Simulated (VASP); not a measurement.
# Cu3Pd (R-3m) in VASP: electric field gradients with PBEsol

Aim: the electric field gradients of Cu3Pd with PBEsol.

Program: VASP 6.6.1. These are calculated values, not measurements. Logs are shortened: lines on timing, memory, paths and dates and some standing lists are left out, and cuts for length are marked.

**1. The cell of the first run**

It takes space group R-3m (No. 166, trigonal). Conventional cell: a = 5.211 Å, b = 5.211 Å, c = 6.576 Å, α = 90.00°, β = 90.00°, γ = 120.00°. Within 3.4 Å of Cu (site symmetry 2/m) lie 8 Cu at 2.61 to 2.66 Å and 4 Pd at 2.61 to 2.66 Å. Pd (site symmetry -3m) has 12 Cu at 2.61 to 2.66 Å within 3.4 Å.

**2. Electric field gradients, PBEsol (equal xy, yz and zx shear strains of +2 %)**

The input, INCAR:

```
SYSTEM = Cu3Pd
ALGO = Normal
EDIFF = 1E-8
ENCUT = 520
GGA = PS
ISIF = 2
ISMEAR = -1
LASPH = .TRUE.
LCHARG = .FALSE.
LEFG = .TRUE.
LREAL = .FALSE.
LWAVE = .FALSE.
NBANDS = 30
NELM = 100
PREC = Accurate
SIGMA = 0.05
```

The input, KPOINTS:

```
k-points
0
G
  9 9 9
  0 0 0
```

The input, POSCAR:

```
Cu3Pd
1.0
    3.7220000000      0.0372200000      0.0372200000
    0.0372200000      3.7220000000      0.0372200000
    0.0372200000      0.0372200000      3.7220000000
Cu Pd
3 1
Direct
    0.0000000000      0.5000000000      0.5000000000
    0.5000000000      0.0000000000      0.5000000000
    0.5000000000      0.5000000000      0.0000000000
    0.0000000000      0.0000000000      0.0000000000
```

Potentials or basis: VASP PAW PBE potentials, release 64 (Cu, Pd).

On the command line:

```
> cat potpaw_PBE.64/Cu/POTCAR potpaw_PBE.64/Pd/POTCAR > POTCAR
> mpirun -np 1 vasp_std > vasp.out
```

OUTCAR:

```text
SYSTEM = Cu3Pd
   EDIFF = 1E-8
   ENCUT = 520
   GGA = PS
   ISIF = 2
   ISMEAR = -1
   LASPH = .TRUE.
   LREAL = .FALSE.
   NELM = 100
   PREC = Accurate

 ion  position               nearest neighbor table
   1  0.000  0.500  0.500-   3 2.61   4 2.61   2 2.61   4 2.61   2 2.61   3 2.61   2 2.66   4 2.66
                             3 2.66   4 2.66   3 2.66   2 2.66
   2  0.500  0.000  0.500-   3 2.61   4 2.61   1 2.61   3 2.61   1 2.61   4 2.61   1 2.66   3 2.66
                             3 2.66   4 2.66   4 2.66   1 2.66
   3  0.500  0.500  0.000-   1 2.61   2 2.61   2 2.61   4 2.61   1 2.61   4 2.61   1 2.66   2 2.66
                             2 2.66   4 2.66   1 2.66   4 2.66
   4  0.000  0.000  0.000-   1 2.61   2 2.61   1 2.61   3 2.61   2 2.61   3 2.61   1 2.66   1 2.66
                             2 2.66   3 2.66   2 2.66   3 2.66

  LATTYP: Found a trigonal (rhomboedric) cell.
 ALAT       =     3.7223721814
 COS(alpha) =     0.0200959808

  Lattice vectors:

 A1 = (   3.7220000000,   0.0372200000,   0.0372200000)
 A2 = (   0.0372200000,   3.7220000000,   0.0372200000)
 A3 = (   0.0372200000,   0.0372200000,   3.7220000000)

Analysis of symmetry for initial positions (statically):
=====================================================================
 Subroutine PRICEL returns:
 Original cell was already a primitive cell.

 Routine SETGRP: Setting up the symmetry group for a
 trigonal (rhombohedral) supercell.

 Subroutine GETGRP returns: Found 12 space group operations
 (whereof 12 operations were pure point group operations)
 out of a pool of 12 trial point group operations.

The static configuration has the point symmetry D_3d.

Analysis of symmetry for dynamics (positions and initial velocities):
=====================================================================
 Subroutine PRICEL returns:
 Original cell was already a primitive cell.

 Routine SETGRP: Setting up the symmetry group for a
 trigonal (rhombohedral) supercell.

 Subroutine GETGRP returns: Found 12 space group operations
 (whereof 12 operations were pure point group operations)
 out of a pool of 12 trial point group operations.

The dynamic configuration has the point symmetry D_3d.

 Subroutine INISYM returns: Found 12 space group operations
[... 145 lines left out ...]

  energy without entropy =      -19.19006503  energy(sigma->0) =      -19.19629254

 E-fermi :   7.5534     XC(G=0): -12.8718

 val. band max:        7.5422486272   @ k =  -0.4444   0.4444   0.1111
 cond. band min:       7.5985604558   @ k =  -0.4444   0.4444   0.2222
 fundamental gap:      0.0563118286
 Fermi energy:         7.5533803383

 k-point     1 :       0.0000    0.0000    0.0000
  band No.  band energies     occupation
      1      -0.8884      2.00000
      2       2.6072      2.00000
      3       2.6072      2.00000
      4       3.3115      2.00000
      5       3.3115      2.00000
      6       3.3266      2.00000
[... 781 lines left out ...]
     29      18.5585      0.00000
     30      18.9538      0.00000

 [... further k-points ...]

------------------------ aborting loop because EDIFF is reached ----------------------------------------

  FORCE on cell =-STRESS in cart. coord.  units (eV):
  Direction    XX          YY          ZZ          XY          YZ          ZX
  --------------------------------------------------------------------------------------
  -------------------------------------------------------------------------------------
  Total       -2.5032895     -2.5032895     -2.5032895     -0.4504792     -0.4504792     -0.4504792
  in kB      -77.8075959    -77.8075959    -77.8075959    -14.0018566    -14.0018566    -14.0018566
  external PRESSURE =     -77.8075959 kB  Pullay stress =       0.0000000 kB

 VOLUME and BASIS-vectors are now :
 -----------------------------------------------------------------------------
  energy-cutoff  :      520.00
  volume of cell :       51.55
      direct lattice vectors                 reciprocal lattice vectors
     3.722000000  0.037220000  0.037220000     0.268725970 -0.002660653 -0.002660653
     0.037220000  3.722000000  0.037220000    -0.002660653  0.268725970 -0.002660653
     0.037220000  0.037220000  3.722000000    -0.002660653 -0.002660653  0.268725970

 POSITION                                       TOTAL-FORCE (eV/Angst)
 -----------------------------------------------------------------------------------
      0.03722      1.87961      1.87961        -0.000000      0.000000      0.000000
      1.87961      0.03722      1.87961        -0.000000     -0.000000     -0.000000
      1.87961      1.87961      0.03722         0.000000      0.000000     -0.000000
      0.00000      0.00000      0.00000        -0.000000     -0.000000     -0.000000
 -----------------------------------------------------------------------------------
    total drift:                                0.000000      0.000000      0.000000

  FREE ENERGIE OF THE ION-ELECTRON SYSTEM (eV)
  ---------------------------------------------------
  free  energy   TOTEN  =       -19.2025200452 eV

  energy  without entropy=      -19.1900650251  energy(sigma->0) =      -19.19629254

 Electric field gradients (V/A^2)
---------------------------------------------------------------------
 ion       V_xx      V_yy      V_zz      V_xy      V_xz      V_yz
---------------------------------------------------------------------
   1      25.033   -12.517   -12.517    -0.883    -0.883     2.137
   2     -12.517    25.033   -12.517    -0.883     2.137    -0.883
   3     -12.517   -12.517    25.033     2.137    -0.883    -0.883
   4      -0.000    -0.000     0.000     2.275     2.275     2.275
---------------------------------------------------------------------

 Electric field gradients after diagonalization (V/A^2)
 (convention: |V_zz| > |V_xx| > |V_yy|)
----------------------------------------------------------------------
 ion       V_xx      V_yy      V_zz     asymmetry (V_yy - V_xx)/ V_zz
----------------------------------------------------------------------
   1     -14.654   -10.423    25.077       0.169
   2     -14.654   -10.423    25.077       0.169
   3     -14.654   -10.423    25.077       0.169
   4      -2.275    -2.275     4.551       0.000
----------------------------------------------------------------------

           NMR quadrupolar parameters

 Cq : quadrupolar parameter    Cq=e*Q*V_zz/h
 eta: asymmetry parameters     (V_yy - V_xx)/ V_zz
 Q  : nuclear electric quadrupole moment in mb (millibarn)
----------------------------------------------------------------------
 ion       Cq(MHz)       eta       Q (mb)
----------------------------------------------------------------------
   1       0.061       0.169       1.000
   2       0.061       0.169       1.000
   3       0.061       0.169       1.000
   4       0.011       0.000       1.000
----------------------------------------------------------------------
```

stdout:

```text
POSCAR found type information on POSCAR CuPd
 POSCAR found :  2 types and       4 ions
 scaLAPACK will be used
 -----------------------------------------------------------------------------
|                                                                             |
|                                                                             |
|     You enforced a specific xc type in the INCAR file but a different       |
|     I HOPE YOU KNOW WHAT YOU ARE DOING!                                     |
|                                                                             |
 -----------------------------------------------------------------------------

 LDA part: xc-table for (Slater+PW92), standard interpolation
 POSCAR, INCAR and KPOINTS ok, starting setup
 FFT: planning ... GRIDC
 FFT: planning ... GRID_SOFT
 FFT: planning ... GRID
 WAVECAR not read
 entering main loop
ion   1
     0.0000464     0.4360420     0.0770452    -0.0786011     0.4360420     0.1361411
     0.0000639     0.4360420     0.0770452    -0.0786011     0.4360420     0.1361411
     0.0000880     0.4360419     0.0770452    -0.0786011     0.4360419     0.1361410
     0.0001211     0.4360419     0.0770452    -0.0786011     0.4360419     0.1361410
[... 17 lines left out ...]
ion   3

ion   4
```

It took 2 min on 1 thread of Intel Xeon Platinum 8259CL at 2.50GHz (Skylake/Cascade Lake), shared host; peak memory 0.24 GiB.

What came out:

```yaml
Free_energy: -19.2025 eV
Pressure: -7.8 GPa
Band_gap_on_the_k_mesh: zero (an odd number of electrons rules out a gap without spin polarisation)
Largest_electric_field_gradient_by_atom: Cu +25.1; Pd +4.6 V/Å²
```

Electric field gradients, principal values (V/Å²):
```csv
atom,least,middle,greatest (by size)
1 Cu,-10.423,-14.654,25.077
2 Cu,-10.423,-14.654,25.077
3 Cu,-10.423,-14.654,25.077
4 Pd,-2.275,-2.275,4.551
```

Caveat: the cell differs from its parent crystal (equal xy, yz and zx shear strains of +2 %); the cell stands under tension; without QUAD_EFG the Cq values of the log hold for a quadrupole moment of 1 mb, not for the nuclei; the PAW data sets were made with another functional, which shifts forces and pressure a little.

The gap in the log of VASP goes by the Fermi energy; the results here count the filled bands.